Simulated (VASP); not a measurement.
# Cs2Ni3Se4 (Fmmm) in VASP: single point with PBEsol

Aim: the single point of Cs2Ni3Se4 with PBEsol.

All numbers are computed with VASP 6.6.1; they aren't measurements. Logs are shortened: lines on timing, memory, paths and dates and some standing lists are left out, and cuts for length are marked.

### Step 1. The cell of the first run

Symmetry: Fmmm, No. 69, orthorhombic system. Conventional cell: a = 6.117 Å, b = 10.447 Å, c = 14.613 Å, α = 90.00°, β = 90.00°, γ = 90.00°. Cs (site symmetry mm2) has 8 Se at 3.56 to 3.93 Å and 6 Ni at 3.79 to 3.82 Å and 3 Cs at 4.11 to 4.56 Å within 4.7 Å. Within 3.1 Å of Ni (site symmetry 2/m) lie 4 Se at 2.31 Å and 4 Ni at 3.03 to 3.06 Å. Ni (site symmetry mmm) has 4 Se at 2.31 Å and 4 Ni at 3.03 Å within 3.1 Å. Se (site symmetry m) has 3 Ni at 2.31 Å and 1 Se at 3.00 Å within 3.1 Å.

### Step 2. Single point, PBEsol

INCAR

```
ALGO = Normal
EDIFF = 1E-6
ENCUT = 520
GGA = PS
ISIF = 2
ISMEAR = -1
LASPH = T
LCHARG = F
LREAL = F
LWAVE = F
NBANDS = 46
NELM = 60
PREC = Accurate
SIGMA = 0.01
```

KPOINTS

```
k-points
0
Gamma
  5 5 5
```

POSCAR

```
Cs2Ni3Se4
1.0
    0.0000000000      5.2236873384      7.3065472186
    3.0586348562      0.0000000000      7.3065472186
    3.0586348562      5.2236873384      0.0000000000
Cs Ni Se
2 3 4
Direct
    0.3438124980      0.3438124980      0.6561875020
    0.6561875020      0.6561875020      0.3438124980
    0.0000000000      0.0000000000      0.5000000000
    0.0000000000      0.0000000000      0.0000000000
    0.5000000000      0.5000000000      0.0000000000
    0.9353960627      0.2701586345      0.7298413655
    0.0646039373      0.7298413655      0.2701586345
    0.7298413655      0.0646039373      0.9353960627
    0.2701586345      0.9353960627      0.0646039373
```

Potentials or basis: VASP PAW PBE potentials, release 64 (Cs_sv, Ni, Se).

Launch:

```bash
> cat potpaw_PBE.64/Cs_sv/POTCAR potpaw_PBE.64/Ni/POTCAR potpaw_PBE.64/Se/POTCAR > POTCAR
> mpirun -np 1 vasp_std > vasp.out
```

OUTCAR:

```text
EDIFF = 1E-6
   ENCUT = 520
   GGA = PS
   ISIF = 2
   ISMEAR = -1
   LASPH = T
   LREAL = F
   NELM = 60
   PREC = Accurate

 ion  position               nearest neighbor table
   1  0.344  0.344  0.656-
   2  0.656  0.656  0.344-
   3  0.000  0.000  0.500-   6 2.31   7 2.31   8 2.31   9 2.31   4 3.03   4 3.03   5 3.06   5 3.06

   4  0.000  0.000  0.000-   6 2.31   7 2.31   8 2.31   9 2.31   3 3.03   3 3.03   5 3.03   5 3.03

   5  0.500  0.500  0.000-   6 2.31   7 2.31   8 2.31   9 2.31   4 3.03   4 3.03   3 3.06   3 3.06

   6  0.935  0.270  0.730-   4 2.31   3 2.31   5 2.31
   7  0.065  0.730  0.270-   4 2.31   3 2.31   5 2.31
   8  0.730  0.065  0.935-   4 2.31   3 2.31   5 2.31
   9  0.270  0.935  0.065-   4 2.31   3 2.31   5 2.31

  LATTYP: Found a face centered orthorhombic cell.
 ALAT       =     6.1172697124
 B/A-ratio  =     1.7078492805
 C/A-ratio  =     2.3888262451

  Lattice vectors:

 A1 = (   0.0000000000,   5.2236873384,   7.3065472186)
 A2 = (   3.0586348562,   0.0000000000,   7.3065472186)
 A3 = (   3.0586348562,   5.2236873384,   0.0000000000)

Analysis of symmetry for initial positions (statically):
=====================================================================
 Subroutine PRICEL returns:
 Original cell was already a primitive cell.

 Routine SETGRP: Setting up the symmetry group for a
 face centered orthorhombic supercell.

 Subroutine GETGRP returns: Found  8 space group operations
 (whereof  8 operations were pure point group operations)
 out of a pool of  8 trial point group operations.

The static configuration has the point symmetry D_2h.

Analysis of symmetry for dynamics (positions and initial velocities):
=====================================================================
 Subroutine PRICEL returns:
 Original cell was already a primitive cell.

 Routine SETGRP: Setting up the symmetry group for a
 face centered orthorhombic supercell.

 Subroutine GETGRP returns: Found  8 space group operations
 (whereof  8 operations were pure point group operations)
 out of a pool of  8 trial point group operations.

The dynamic configuration has the point symmetry D_2h.

 Subroutine INISYM returns: Found  8 space group operations
 (whereof  8 operations are pure point group operations),
 and found     1 'primitive' translations

----------------------------------------------------------------------------------------

                                     Primitive cell

  volume of cell :     233.4786

  direct lattice vectors                    reciprocal lattice vectors
     0.000000000  5.223687338  7.306547219    -0.163471622  0.095717827  0.068431776
     3.058634856  0.000000000  7.306547219     0.163471622 -0.095717827  0.068431776
     3.058634856  5.223687338  0.000000000     0.163471622  0.095717827 -0.068431776

  length of vectors
     8.981789447  7.920914053  6.053276517     0.201414452  0.201414452  0.201414452

  position of ions in fractional coordinates (direct lattice)
     0.343812498  0.343812498  0.656187502
     0.656187502  0.656187502  0.343812498
     0.000000000  0.000000000  0.500000000
     0.000000000  0.000000000  0.000000000
     0.500000000  0.500000000  0.000000000
     0.935396063  0.270158634  0.729841366
     0.064603937  0.729841366  0.270158634
     0.729841366  0.064603937  0.935396063
     0.270158634  0.935396063  0.064603937

  ion indices of the primitive-cell ions
   primitive index   ion index
                 1           1
                 2           2
                 3           3
                 4           4
                 5           5
                 6           6
                 7           7
                 8           8
                 9           9

----------------------------------------------------------------------------------------

 KPOINTS: k-points

Automatic generation of k-mesh.
 Grid dimensions read from file:
 generate k-points for:    5    5    5

 Generating k-lattice:

  Cartesian coordinates                     Fractional coordinates (reciprocal lattice)
    -0.032694324  0.019143565  0.013686355     0.200000000  0.000000000  0.000000000
     0.032694324 -0.019143565  0.013686355    -0.000000000  0.200000000 -0.000000000
     0.032694324  0.019143565 -0.013686355     0.000000000  0.000000000  0.200000000

  Length of vectors
     0.040282890  0.040282890  0.040282890

  Shift w.r.t. Gamma in fractional coordinates (k-lattice)
     0.000000000  0.000000000  0.000000000

 Subroutine IBZKPT returns following result:
 ===========================================

 Found     27 irreducible k-points:

 Following reciprocal coordinates:
            Coordinates               Weight
  0.000000  0.000000  0.000000      1.000000
  0.200000 -0.000000 -0.000000      8.000000
  0.400000  0.000000  0.000000      8.000000
  0.200000  0.200000  0.000000      2.000000
  0.400000  0.200000  0.000000      8.000000
 -0.400000  0.200000 -0.000000      8.000000
[... 16 lines left out ...]
 -0.400000 -0.000000  0.400000      4.000000
 -0.400000  0.200000  0.400000      4.000000
 [... further k-points ...]
   k-points           NKPTS =     27   k-points in BZ     NKDIM =     27   number of bands    NBANDS=     46
   number of dos      NEDOS =    301   number of ions     NIONS =      9
   total plane-waves  NPLWV = 201600
   dimension x,y,z NGX =    70 NGY =   60 NGZ =   48
   dimension x,y,z NGXF=   140 NGYF=  120 NGZF=   96
   ions per type =               2   3   4
   NGX,Y,Z   is equivalent  to a cutoff of  12.96, 12.59, 13.18 a.u.
   NGXF,Y,Z  is equivalent  to a cutoff of  25.91, 25.19, 26.37 a.u.
 SYSTEM =  unknown system
   PREC   = accura    normal or accurate (medium, high low for compatibility)
   ISTART =      0    job   : 0-new  1-cont  2-samecut
   ICHARG =      2    charge: 1-file 2-atom 10-const
   ISPIN  =      1    spin polarized calculation?
   LNONCOLLINEAR =      F non collinear calculations
   LSORBIT =      F    spin-orbit coupling
   LASPH  =      T    aspherical Exc in radial PAW
   ENCUT  =  520.0 eV  38.22 Ry    6.18 a.u.  16.70 14.73 11.26*2*pi/ulx,y,z
   NELM   =     60;   NELMIN=  2; NELMDL= -5     # of ELM steps
   EDIFF  = 0.1E-05   stopping-criterion for ELM
   LREAL  =      F    real-space projection
   EDIFFG = 0.1E-04   stopping-criterion for IOM
   NSW    =      0    number of steps for IOM
   IBRION =     -1    ionic relax: 0-MD 1-quasi-New 2-CG
   NFREE  =      0    steps in history (QN), initial steepest desc. (CG)
   ISIF   =      2    stress and relaxation
   ISYM   =      2    0-nonsym 1-usesym 2-fastsym
   POTIM  = 0.5000    time-step for ionic-motion
   TEBEG  =    0.0;   TEEND  =   0.0 temperature during run
   PSTRESS=    0.0 pullay stress
   NELECT =      72.0000    total number of electrons
   NUPDOWN=      -1.0000    fix difference up-down
   EMIN   =  10.00;   EMAX   =-10.00  energy-range for DOS
   EFERMI =   0.00;   METHOD = LEGACY
   ISMEAR =    -1;   SIGMA  =   0.01  broadening in eV -4-tet -1-fermi 0-gaus
   EFERMI_NEDOS =   21; number of points for ismear=-14 and -15
   IALGO  =     38    algorithm
   IMIX   =      4    mixing-type and parameters
     AMIX     =   0.40;   BMIX     =  1.00
     AMIX_MAG =   1.60;   BMIX_MAG =  1.00
  volume/ion in A,a.u.               =      25.94       175.07
  Fermi-wavevector in a.u.,A,eV,Ry     =   1.106038  2.090109 16.644276  1.223320
  Thomas-Fermi vector in A             =   2.242533
   LORBIT       =      0    0 simple, 1 ext, 2 COOP (PROOUT), +10 PAW based schemes
   GGA     = PS    functional components
   LHFCALC =     F    Hartree Fock is set to
   AEXX    =    0.0000 exact exchange contribution
   IVDW    =     0    specifies the selected vdW correction
   LEPSILON=     F    determine dielectric tensor
   LRPA    =     F    only Hartree local field effects (RPA)
 non-spin polarized calculation
  energy-cutoff  :      520.00
  volume of cell :      233.48
 maximum number of plane-waves:      6315
 NGX is ok and might be reduce to    70
   NGX = 33   NGY = 29   NGZ = 23

 number of electron      71.9999986 magnetization

 Free energy of the ion-electron system (eV)
  ---------------------------------------------------
  ext. energy  EPLUGINS =         0.00000000
  ---------------------------------------------------
  free energy    TOTEN  =       -41.63437932 eV

  energy without entropy =      -41.63437932  energy(sigma->0) =      -41.63437932

 E-fermi :   3.7051     XC(G=0):  -9.3039

 val. band max:        3.4272176319   @ k =   0.0000   0.4000   0.4000
 cond. band min:       4.0330882774   @ k =   0.4000  -0.4000   0.2000
 fundamental gap:      0.6058706455
 Fermi energy:         3.7051411075

 k-point     1 :       0.0000    0.0000    0.0000
  band No.  band energies     occupation
      1     -18.4365      2.00000
      2     -18.3446      2.00000
      3     -10.9370      2.00000
      4      -9.7432      2.00000
      5      -9.5613      2.00000
      6      -9.0190      2.00000
[... 38 lines left out ...]
     45       8.0338      0.00000
     46       8.4122      0.00000

 k-point     2 :       0.2000   -0.0000   -0.0000
  band No.  band energies     occupation
      1     -18.4264      2.00000
      2     -18.3519      2.00000
      3     -10.8705      2.00000
      4      -9.8681      2.00000
      5      -9.5440      2.00000
      6      -9.0717      2.00000
[... 38 lines left out ...]
     45       8.1113      0.00000
     46       8.3902      0.00000

 k-point     3 :       0.4000    0.0000    0.0000
  band No.  band energies     occupation
      1     -18.4020      2.00000
      2     -18.3717      2.00000
      3     -10.7011      2.00000
      4     -10.1363      2.00000
      5      -9.4915      2.00000
      6      -9.1821      2.00000
[... 1018 lines left out ...]
     45       7.8263      0.00000
     46       8.1315      0.00000

 k-point    24 :      -0.4000    0.2000    0.4000
  band No.  band energies     occupation
      1     -18.4270      2.00000
      2     -18.3459      2.00000
      3     -10.6942      2.00000
      4     -10.1484      2.00000
      5      -9.4722      2.00000
      6      -9.1948      2.00000
[... 38 lines left out ...]
     45       8.1894      0.00000
     46       8.4538      0.00000

 [... further k-points ...]

------------------------ aborting loop because EDIFF is reached ----------------------------------------

  FORCE on cell =-STRESS in cart. coord.  units (eV):
  Direction    XX          YY          ZZ          XY          YZ          ZX
  --------------------------------------------------------------------------------------
  -------------------------------------------------------------------------------------
  Total        0.2743292      0.3068713      0.2753377      0.0000000      0.0000000      0.0000000
  in kB        1.8825031      2.1058134      1.8894231      0.0000000      0.0000000      0.0000000
  external PRESSURE =       1.9592465 kB  Pullay stress =       0.0000000 kB

 VOLUME and BASIS-vectors are now :
 -----------------------------------------------------------------------------
  energy-cutoff  :      520.00
  volume of cell :      233.48
      direct lattice vectors                 reciprocal lattice vectors
     0.000000000  5.223687338  7.306547219    -0.163471622  0.095717827  0.068431776
     3.058634856  0.000000000  7.306547219     0.163471622 -0.095717827  0.068431776
     3.058634856  5.223687338  0.000000000     0.163471622  0.095717827 -0.068431776

 POSITION                                       TOTAL-FORCE (eV/Angst)
 -----------------------------------------------------------------------------------
      3.05863      5.22369      5.02416         0.000000     -0.000000     -0.006354
      3.05863      5.22369      9.58893         0.000000     -0.000000      0.006354
      1.52932      2.61184      0.00000        -0.000000     -0.000000      0.000000
      0.00000      0.00000      0.00000         0.000000     -0.000000      0.000000
      1.52932      2.61184      7.30655         0.000000     -0.000000     -0.000000
      3.05863      8.69868      8.80844         0.000000      0.001510      0.037106
      3.05863      1.74870      5.80465         0.000000     -0.001510     -0.037106
      3.05863      8.69868      5.80465         0.000000      0.001510     -0.037106
      3.05863      1.74870      8.80844         0.000000     -0.001510      0.037106
 -----------------------------------------------------------------------------------
    total drift:                                0.000000      0.000000      0.000000

  FREE ENERGIE OF THE ION-ELECTRON SYSTEM (eV)
  ---------------------------------------------------
  free  energy   TOTEN  =       -41.6343793221 eV

  energy  without entropy=      -41.6343793221  energy(sigma->0) =      -41.63437932
```

Run time: 11 min. Hardware: 1 thread of Intel Xeon Platinum 8559C (Emerald Rapids), shared host; peak memory 0.6 GiB.

Results:

| Item | Value |
| --- | --- |
| Free energy | -41.6344 eV |
| Pressure | 0.2 GPa |
| Largest force | 0.037 eV/Å |
| Band gap on the k mesh | 0.61 eV (least direct gap 0.81 eV) |

Forces on the atoms (eV/Å):
```
Cs   0.000  0.000 -0.006
Cs   0.000  0.000  0.006
Ni   0.000  0.000  0.000
Ni   0.000  0.000  0.000
Ni   0.000  0.000  0.000
Se   0.000  0.002  0.037
Se   0.000 -0.002 -0.037
Se   0.000  0.002 -0.037
Se   0.000 -0.002  0.037
```

Caveat: the PAW data sets were made with another functional, which shifts forces and pressure a little; spin-orbit coupling is left out, which moves the levels of the heavy elements. Spin polarisation is off, so any magnetic state and its effect on volume and gap are missing.
